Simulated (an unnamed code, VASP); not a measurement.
# PH6NO4: VASP beside the unnamed code, part 2 of 2

Wanted: the spread between two codes on one cell, functional and k mesh. The cell is taken from a series of runs on this material, whose earlier steps may have relaxed, scaled, displaced or heated it; both programs get it as it stands.

VASP 6.6.1 and the unnamed code.

So far: Starting point; VASP: dielectric response, PBEsol.

### 2. VASP: dielectric response, PBEsol (continued)

Level of this step: PBEsol; plane waves and PAW (H, P, N, O) (VASP).

Numbers of over 12 decimals in the logs are rounded to 6 here.

Parts of OUTCAR (step 2):

```text
ion  position               nearest neighbor table
   1  0.593  0.459  0.905-  15 1.04
   2  0.554  0.689  0.095-  15 1.04
   3  0.439  0.804  0.595-  16 1.04
   4  0.311  0.407  0.866-  15 1.04
   5  0.541  0.446  0.134-  15 1.04
   6  0.196  0.791  0.634-  16 1.04
   7  0.730  0.625  0.605-  18 1.22  22 1.22
   8  0.209  0.843  0.405-  16 1.04
   9  0.020  0.125  0.395-  19 1.22  21 1.22
  10  0.875  0.270  0.895-  20 1.22  24 1.22
  11  0.375  0.980  0.105-  17 1.22  23 1.22
  12  0.157  0.561  0.366-  16 1.04
  13  0.750  0.250  0.500-  21 1.55  20 1.55  22 1.55  17 1.55
  14  0.000  0.000  0.000-  24 1.55  23 1.55  19 1.55  18 1.55
  15  0.500  0.500  0.000-   4 1.04   2 1.04   1 1.04   5 1.04
  16  0.250  0.750  0.500-  12 1.04   6 1.04   8 1.04   3 1.04
  17  0.553  0.990  0.261-  11 1.22  13 1.55
  18  0.740  0.803  0.761-   7 1.22  14 1.55
  19  0.042  0.978  0.239-   9 1.22  14 1.55
  20  0.728  0.292  0.739-  10 1.22  13 1.55
  21  0.010  0.272  0.564-   9 1.22  13 1.55
  22  0.708  0.447  0.436-   7 1.22  13 1.55
  23  0.197  0.958  0.936-  11 1.22  14 1.55
  24  0.022  0.260  0.064-  10 1.22  14 1.55

  LATTYP: Found a body centered tetragonal cell.
 ALAT       =     7.4990000000
 C/A-ratio  =     1.0065342046

 Subroutine GETGRP returns: Found  8 space group operations
 (whereof  4 operations were pure point group operations)

The static configuration has the point symmetry S_4 .
 The point group associated with its full space group is D_2d.

 Found      4 irreducible k-points:

   k-points           NKPTS =      4   k-points in BZ     NKDIM =      4   number of bands    NBANDS=     64

   dimension x,y,z NGX =    48 NGY =   48 NGZ =   48
   dimension x,y,z NGXF=    96 NGYF=   96 NGZF=   96

   ENCUT  =  520.0 eV  38.22 Ry    6.18 a.u.  12.10 12.10 12.10*2*pi/ulx,y,z

   NELECT =      80.0000    total number of electrons

 k-points in reciprocal lattice and weights: Automatic mesh
   0.00000000  0.00000000  0.00000000       0.125
   0.50000000  0.00000000 -0.00000000       0.500
   0.50000000  0.50000000 -0.00000000       0.250
   0.50000000  0.50000000  0.50000000       0.125

 average (electrostatic) potential at core
       1 -37.8224       2 -37.8224       3 -37.8224       4 -37.8224       5 -37.8224
       6 -37.8224       7 -35.9577       8 -37.8224       9 -35.9577      10 -35.9577
      11 -35.9577      12 -37.8224      13 -89.0377      14 -89.0377      15 -69.2680
      16 -69.2680      17 -74.1982      18 -74.1982      19 -74.1982      20 -74.1982
      21 -74.1982      22 -74.1982      23 -74.1982      24 -74.1982

  Total       -3.5041823     -3.5041823      3.8904210      0.0000000     -0.0000000      0.0000000
  in kB      -26.4538369    -26.4538369     29.3696369      0.0000000     -0.0000000      0.0000000
  external PRESSURE =      -7.8460123 kB  Pullay stress =       0.0000000 kB

  energy-cutoff  :      520.00
  volume of cell :      212.23
      direct lattice vectors                 reciprocal lattice vectors
    -3.749500000  3.749500000  3.774000000     0.000000000  0.133351113  0.132485427
     3.749500000 -3.749500000  3.774000000     0.133351113  0.000000000  0.132485427
     3.749500000  3.749500000 -3.774000000     0.133351113  0.133351113  0.000000000

 POSITION                                       TOTAL-FORCE (eV/Angst)
 -----------------------------------------------------------------------------------
      2.89014      3.89555      0.55810        -0.175527      0.028725      0.473093
      0.85936     -0.14605      4.33210         0.175527     -0.028725      0.473093
      3.60345      0.85936      2.44510        -0.028725      0.175527      0.473093
      3.60345      2.89014     -0.55810        -0.028725     -0.175527     -0.473093
      0.14605      0.85936      3.21590         0.028725      0.175527     -0.473093
      4.60886      0.14605      1.32890         0.175527      0.028725     -0.473093
      1.87475      2.66026      2.83050        -0.000000      0.028814      0.000000
      3.89555     -0.85936      2.44510         0.028725     -0.175527      0.473093
      1.87475      1.08924     -0.94350        -0.000000     -0.028814      0.000000
      1.08924      5.62425      0.94350        -0.028814     -0.000000      0.000000
      2.66026     -1.87475      4.71750         0.028814     -0.000000      0.000000
      2.89014     -0.14605      1.32890        -0.175527     -0.028725     -0.473093
     -0.00000      3.74950      1.88700        -0.000000     -0.000000      0.000000
      0.00000      0.00000      0.00000        -0.000000     -0.000000      0.000000
      0.00000      0.00000      3.77400        -0.000000     -0.000000      0.000000
      3.74950     -0.00000      1.88700        -0.000000     -0.000000      0.000000
      2.61585     -0.65717      4.83583        -0.115609     -0.395782     -0.404636
      3.09233      2.61585      2.94883        -0.395782     -0.115609     -0.404636
      4.40667     -2.61585      2.94883         0.395782      0.115609     -0.404636
      1.13365      4.40667      1.06183         0.115609      0.395782     -0.404636
      3.09233      1.13365     -1.06183        -0.395782      0.115609      0.404636
      0.65717      2.61585      2.71217         0.395782     -0.115609      0.404636
      6.36535      0.65717      0.82517        -0.115609      0.395782      0.404636
      1.13365     -0.65717      0.82517         0.115609     -0.395782      0.404636
 -----------------------------------------------------------------------------------
    total drift:                                0.000003      0.000003      0.000003

 MACROSCOPIC STATIC DIELECTRIC TENSOR (including local field effects in DFT)
 ------------------------------------------------------
           2.501332     0.000000     0.000000
           0.000000     2.501332     0.000000
           0.000000     0.000000     2.220712
 ------------------------------------------------------

 PIEZOELECTRIC TENSOR (including local field effects)  for field in x, y, z        (C/m^2)
          XX          YY          ZZ          XY          YZ          ZX
  --------------------------------------------------------------------------------
  x     0.00000     0.00000    -0.00000     0.00000     0.20054     0.00000
  y     0.00000     0.00000     0.00000     0.00000     0.00000     0.20054
  z     0.00000     0.00000     0.00000     0.21415     0.00000     0.00000

 BORN EFFECTIVE CHARGES (including local field effects) (in |e|, cummulative output)
 ---------------------------------------------------------------------------------
 ion    1
    1     0.88799    -0.14524    -0.27728
    2    -0.11633     0.25956     0.04157
    3    -0.26062     0.03511     0.41788
 ion    2
    1     0.88799    -0.14524     0.27728
    2    -0.11633     0.25956    -0.04157
    3     0.26062    -0.03511     0.41788
 ion    3
    1     0.25956    -0.11633    -0.04157
    2    -0.14524     0.88799     0.27728
    3    -0.03511     0.26062     0.41788
 ion    4
    1     0.25956     0.11633     0.04157
    2     0.14524     0.88799     0.27728
    3     0.03511     0.26062     0.41788
 ion    5
    1     0.25956     0.11633    -0.04157
    2     0.14524     0.88799    -0.27728
    3    -0.03511    -0.26062     0.41788
 ion    6
    1     0.88799     0.14524    -0.27728
    2     0.11633     0.25956    -0.04157
    3    -0.26062    -0.03511     0.41788
 ion    7
    1     2.57261     0.00000     0.31452
    2     0.00000     0.25817     0.00000
    3     0.69935     0.00000     0.36479
 ion    8
    1     0.25956    -0.11633     0.04157
    2    -0.14524     0.88799    -0.27728
    3     0.03511    -0.26062     0.41788
 ion    9
    1     2.57261     0.00000    -0.31452
    2     0.00000     0.25817     0.00000
    3    -0.69935     0.00000     0.36479
 ion   10
    1     0.25817    -0.00000     0.00000
    2    -0.00000     2.57261    -0.31452
    3     0.00000    -0.69935     0.36479
 ion   11
    1     0.25817    -0.00000     0.00000
    2     0.00000     2.57261     0.31452
    3     0.00000     0.69935     0.36479
 ion   12
    1     0.88799     0.14524     0.27728
    2     0.11633     0.25956     0.04157
    3     0.26062     0.03511     0.41788
 ion   13
    1     3.24697    -0.45143     0.00000
    2     0.45143     3.24697     0.00000
    3     0.00000     0.00000     3.08593
 ion   14
    1     3.24697     0.45143     0.00000
[...]
2     0.40761    -2.17518     0.45856
    3    -0.49310     0.58278    -1.23643
```

### 3. The unnamed code: dielectric response, PBEsol

The unnamed code runs on its PAW soft_1 files.

The same cell, functional and mesh now go to the unnamed code, which takes its cutoff from its data sets.

Input file input.yaml:

```yaml
crystal:
  lattice:
    - [-3.7495, 3.7495, 3.774]
    - [3.7495, -3.7495, 3.774]
    - [3.7495, 3.7495, -3.774]
  atoms:
    - { symbol: H, position: [0.593416, 0.459343, 0.90488] }
    - { symbol: H, position: [0.554463, 0.688536, 0.09512] }
    - { symbol: H, position: [0.438536, 0.804463, 0.59512] }
    - { symbol: H, position: [0.311464, 0.406584, 0.865927] }
    - { symbol: H, position: [0.540657, 0.445537, 0.134073] }
    - { symbol: H, position: [0.195537, 0.790657, 0.634073] }
    - { symbol: H, position: [0.729748, 0.625, 0.604748] }
    - { symbol: H, position: [0.209343, 0.843416, 0.40488] }
    - { symbol: H, position: [0.020252, 0.125, 0.395252] }
    - { symbol: H, position: [0.875, 0.270252, 0.895252] }
    - { symbol: H, position: [0.375, 0.979748, 0.104748] }
    - { symbol: H, position: [0.156584, 0.561464, 0.365927] }
    - { symbol: P, position: [0.75, 0.25, 0.5] }
    - { symbol: P, position: [0.0, 0.0, 0.0] }
    - { symbol: "N", position: [0.5, 0.5, 0.0] }
    - { symbol: "N", position: [0.25, 0.75, 0.5] }
    - { symbol: O, position: [0.553042, 0.989503, 0.261191] }
    - { symbol: O, position: [0.739503, 0.803042, 0.761191] }
    - { symbol: O, position: [0.041851, 0.978312, 0.238809] }
    - { symbol: O, position: [0.728312, 0.291851, 0.738809] }
    - { symbol: O, position: [0.010497, 0.271688, 0.563539] }
    - { symbol: O, position: [0.708149, 0.446958, 0.436461] }
    - { symbol: O, position: [0.196958, 0.958149, 0.936461] }
    - { symbol: O, position: [0.021688, 0.260497, 0.063539] }
kpoints:
  mp_grid: { grid: [2, 2, 2] }
scf:
  occupations: { method: fixed }
hamiltonian:
  xc: pbesol
  pseudopotentials: { kind: paw, paw: { folder: soft_1 }, xc_functional: pbe }
dielectric:
  field_mesh: kpoints
```

Started as:

```bash
> dft run input.yaml --threads 8 --pin off --max-ram 24576MiB --backend cpu --events-out ev --progress --plain --runs-dir out
```

The program printed:

```text
Engine: dft, aarch64-unknown-linux-gnu
Pseudopotentials: kind: paw
Pseudopotential: H, paw, valence charge 1, recommended cutoff 420 eV (normal), soft_1/H.paw
Pseudopotential: P, paw, valence charge 5, recommended cutoff 420 eV (normal), soft_1/P.paw
Pseudopotential: N, paw, valence charge 5, recommended cutoff 420 eV (normal), soft_1/N.paw
Pseudopotential: O, paw, valence charge 6, recommended cutoff 420 eV (normal), soft_1/O.paw
Functional definition: PBEsol
  exchange = pbesol_x
  correlation = pbesol_c
Crystal: 24 atoms, lattice volume = 212.231 Å³
Basis set: ecut = 420 eV, 4125 PW (Γ), exchange–correlation on 96×96×96 points (8 copies of the dense FFT grid, shifted against one another)
Bands: 64, of which v1, the nominal top of the filled ones, is band 40 counted from 1 (39 counted from 0)
Symmetry: 8 space group operations
k-points: 8 (irreducible under 1 space group operation)
Non-local potential: H, projectors of the file, l = 0: 2, l = 1: 1
Non-local potential: P, projectors of the file, l = 0: 2, l = 1: 2, l = 2: 1
Non-local potential: N, projectors of the file, l = 0: 2, l = 1: 2, l = 2: 1
Non-local potential: O, projectors of the file, l = 0: 2, l = 1: 2, l = 2: 1
PAW form: soft (Blöchl's): semilocal exchange-correlation on the pseudo side does not see the compensation charge
PAW frozen core: P, regenerated for the run's functional, and the local potential with it (the file was generated under x = pbe(κ = 0.804, μ = 0.219515), c = pbe(β = 0.066725))
PAW frozen core: N, regenerated for the run's functional, and the local potential with it (the file was generated under x = pbe(κ = 0.804, μ = 0.219515), c = pbe(β = 0.066725))
PAW frozen core: O, regenerated for the run's functional, and the local potential with it (the file was generated under x = pbe(κ = 0.804, μ = 0.219515), c = pbe(β = 0.066725))
PAW one-centre angular grid: H, 110 points (default); XC on 64 Gauss nodes
PAW one-centre angular grid: P, 110 points (default); XC on 64 Gauss nodes
PAW one-centre angular grid: N, 110 points (default); XC on 64 Gauss nodes
PAW one-centre angular grid: O, 110 points (default); XC on 64 Gauss nodes
Initial density: superposition of atomic densities (chi_scale 0.1, normalization cell), built separately for each of the 3 bonded fragments (scf.initial_density.interfragment_charge_transfer: auto; true builds it for the cell as a whole; a typed value also counts as a typed key of the start: scf.initial_density.chi_scale says what that changes, if anything)
Initial wavefunctions: pseudopotential atomic-orbital guess
Functional: x = pbesol(κ = 0.804, μ = 0.123457), c = pbesol(β = 0.046)
SCF iter   1: F=—  HF=-6929.781933 eV  |F-HF|=—  |Δ(HF+E_count)|=         —  Δρ=1.21e-1  dr2=2.71e1  ethr=3.10e-3  ⟨swp⟩=5.2  Hψ=2114  notcnv=0  defer=172
preconditioner: auto → Resta (q_TF=auto, 2.319 Å⁻¹)  ε∞=2.5  [insulator: Δε(μ)=7.086 eV  Ē_g=18.894 eV  n_scr=42 (ndim 8)  ℏωp=22.8 eV  f_vac=0.042  ε∞_Penn≈2.5]
SCF iter   2: F=—  HF=-6922.154315 eV  |F-HF|=—  |Δ(HF+E_count)|=    7.63e0  Δρ=4.50e-2  dr2=2.27e0  ethr=3.10e-3  ⟨swp⟩=3.4  Hψ=1106  notcnv=0  defer=172
SCF iter   3: F=—  HF=-6921.758704 eV  |F-HF|=—  |Δ(HF+E_count)|=   3.96e-1  Δρ=2.09e-2  dr2=6.19e-1  ethr=2.84e-3  ⟨swp⟩=2.9  Hψ=550  notcnv=0  defer=174
SCF iter   4: F=—  HF=-6921.713852 eV  |F-HF|=—  |Δ(HF+E_count)|=   4.49e-2  Δρ=4.65e-3  dr2=3.50e-2  ethr=7.73e-4  ⟨swp⟩=3.0  Hψ=686  notcnv=0  defer=175
SCF iter   5: F=—  HF=-6921.716629 eV  |F-HF|=—  |Δ(HF+E_count)|=   2.78e-3  Δρ=1.33e-3  dr2=3.44e-3  ethr=4.37e-5  ⟨swp⟩=3.0  Hψ=890  notcnv=0  defer=173
SCF iter   6: F=—  HF=-6921.723480 eV  |F-HF|=—  |Δ(HF+E_count)|=   6.85e-3  Δρ=3.11e-4  dr2=2.53e-4  ethr=4.30e-6  ⟨swp⟩=3.0  Hψ=636  notcnv=0  defer=175
SCF iter   7: F=—  HF=-6921.724329 eV  |F-HF|=—  |Δ(HF+E_count)|=   8.49e-4  Δρ=4.32e-5  dr2=6.21e-6  ethr=3.17e-7  ⟨swp⟩=3.0  Hψ=772  notcnv=0  defer=175
SCF iter   8: F=—  HF=-6921.724490 eV  |F-HF|=—  |Δ(HF+E_count)|=   1.62e-4  Δρ=7.54e-6  dr2=1.38e-7  ethr=7.76e-9  ⟨swp⟩=2.5  Hψ=877  notcnv=0  defer=175
SCF iter   9: F=—  HF=-6921.724491 eV  |F-HF|=—  |Δ(HF+E_count)|=   1.28e-7  Δρ=1.79e-6  dr2=8.68e-9  ethr=1.73e-10  ⟨swp⟩=3.0  Hψ=724  notcnv=0  defer=175
SCF iter  10: F=—  HF=-6921.724491 eV  |F-HF|=—  |Δ(HF+E_count)|=   5.41e-9  Δρ=2.39e-7  dr2=1.38e-10  ethr=1.09e-11  ⟨swp⟩=3.0  Hψ=884  notcnv=0  defer=175
SCF iter  11: F=-6921.724491 eV  HF=-6921.724491 eV  |F-HF|=1.46e-11  |Δ(HF+E_count)|=  3.15e-10  Δρ=4.79e-8  dr2=5.91e-12  ethr=1.00e-12  ⟨swp⟩=15.5  Hψ=3363  notcnv=0
SCF 1 converged in 11 iterations: F = -6921.724491 eV  dr2 = 5.91e-12
  greatest PAW one-centre occupation: 0.862 electrons in one spin orbital (limit 2), on the O atom at site 23 (counted from 0), in its partial waves of l = 0
NSCF: frozen V_eff on 4 k-points
DFPT response loops at Γ: preconditioner auto → none (the input reference at scf.mixing.eps_inf says where Resta's filter doesn't serve); β = 0.50; Broyden in place of MSR1
SCF converged after 11 iterations
Free energy (F): -6921.724491 eV
Harris-Foulkes:  -6921.724491 eV  (|F-HF|=1.46e-11)
Internal energy: -6921.724491 eV  (E = F + TS)
E sigma→0 (E₀):  -6921.724491 eV
Fermi energy:    0.492546 eV
--- Per-component energies (eV) ---
  E_band       = -533.374354
  E_kinetic    = 1931.931350
  E_local      = -5283.834659  (includes V_loc(G=0)·N_el)
  E_nonlocal   = 559.570351
  E_hartree    = 1905.987021
  E_xc         = -934.344497
  E_vxc        = -1135.981987  (∫ρ·V_xc dr)
  E_paw        = -2599.937929  (= ΣΔE_a)
  E_vpaw       = -417.031300  (= ΣTr[D̂ρ^β])
  E_aug_tail   = -0.002191  (compensation charges beyond the density's cutoff)
  E_ewald      = -2501.524630
  E_core_change = 0.430693  (= ΣΔE_core)
  E_smearing   = -0.000000  (= −TS)
  E_closure    = 0.000000  (closes the sum)
  Σ components = -6921.724491   (vs F -6921.724491, Δ=0.00e0)
--- Band table (eV; the first three rows and the last of 8) ---
  k-point 0: bands = [... 36 lower, 0.0580, 0.3989, 0.4464, 0.4464, 5.9922, 9.5716, 9.5716, 9.6260, ... 20 higher]
  k-point 1: bands = [... 36 lower, 0.2332, 0.2332, 0.4925, 0.4925, 7.9941, 7.9941, 9.0664, 9.0664, ... 20 higher]
  k-point 2: bands = [... 36 lower, 0.1068, 0.3379, 0.3479, 0.4604, 7.7211, 7.9643, 9.0368, 9.1682, ... 20 higher]
  k-point 7: bands = [... 36 lower, 0.0448, 0.0448, 0.4068, 0.4068, 8.5983, 8.5983, 8.7040, 8.7040, ... 20 higher]
--- Dielectric response (ions clamped): 2 representative field directions + reference, on 8 of 8 k-points (Σ response iterations 19) ---
  k mesh reduced under 1 symmetry operation, with k and −k counted as one. Each operation leaves every solved perturbation unchanged. A smaller set is not considered because the run solves the response to a homogeneous field
  ε∞ (high-frequency dielectric tensor):
        2.483124     0.000000     0.000000
       -0.000000     2.483124    -0.000000
        0.000000    -0.000000     2.205808
  Born effective charges Z* (e; rows j = field, columns β = displacement):
    site 0:
         0.89103   -0.14619   -0.28173
        -0.11766    0.25672    0.04235
        -0.26407    0.03567    0.41823
    site 1:
         0.89103   -0.14619    0.28173
        -0.11766    0.25672   -0.04235
         0.26407   -0.03567    0.41823
    site 2:
         0.25672   -0.11766   -0.04235
        -0.14619    0.89103    0.28173
        -0.03567    0.26407    0.41823
    site 3:
         0.25672    0.11766    0.04235
         0.14619    0.89103    0.28173
         0.03567    0.26407    0.41823
    site 4:
         0.25672    0.11766   -0.04235
         0.14619    0.89103   -0.28173
        -0.03567   -0.26407    0.41823
    site 5:
         0.89103    0.14619   -0.28173
         0.11766    0.25672   -0.04235
        -0.26407   -0.03567    0.41823
    site 6:
         2.59644    0.00000    0.31850
        -0.00000    0.25281   -0.00000
         0.70574   -0.00000    0.36146
    site 7:
[...]
site 8:
[...]
site 9:
[...]
site 10:
[...]
site 11:
[...]
site 12:
[...]
site 13:
[...]
site 14:
[...]
site 15:
[...]
site 16:
[...]
site 17:
[...]
site 18:
[...]
site 19:
[...]
site 20:
[...]
site 21:
[...]
0.17896   -1.60911    0.43294
        -0.59536    0.51162   -1.24095
    site 22:
        -1.60911    0.17896    0.43294
         0.42604   -2.19146   -0.47202
         0.51162   -0.59536   -1.24095
    site 23:
        -1.60911    0.17896   -0.43294
         0.42604   -2.19146    0.47202
        -0.51162    0.59536   -1.24095
  Z* charge neutrality: 1.376e-5 e pre-enforcement
  k-mesh period / interband length: 13.0 Å / 0.90 Å = 14.53 at k = (0.0000, 0.0000, 0.0000), direct gap 5.546 eV — 14 or more, which is no proof of convergence
```

Elapsed: 8.2 s, on 8 threads of Arm Neoverse V2, shared host; peak memory 1 GiB.

### 4. Comparison

Known differences besides the potentials themselves: fixed occupations in the unnamed code, narrow Gaussian smearing in VASP; the cutoff is 420 eV in the unnamed code and 520 eV in VASP; the unnamed code makes its cores anew for this functional, VASP keeps those of its PBE data sets. Total energies have different zeros and are not compared.

Compared:

```
quantity  unnamed  VASP  difference
   ε∞ xx    2.48  2.50     -0.73 %
   ε∞ yy    2.48  2.50     -0.73 %
   ε∞ zz    2.21  2.22     -0.67 %
```

### 5. Outcome

```
difference in ε∞ xx (dielectric response, PBEsol) : -0.73 %
```

What this shows: The difference in ε∞ xx is -0.73 % (dielectric response, PBEsol), within the 5 % picked in this series as the mark of a large difference. How closely two codes agree says nothing of how well the functional describes the real material.

[Lines on the potential files, build, host, timing and source positions are cut from VASP's logs without a mark.]

[Logs are printed without paths, hosts, clocks, repeated set-up lines and the standing remarks that a program may print on its own settings, such as how far it seeks lower states.]

[Hosts, paths, dates, database ids (printed as entryN), source tags and the programs' standing remarks are cut or masked in the printed files.]

[VASP runs that did not converge can be left out without a line of their own.]
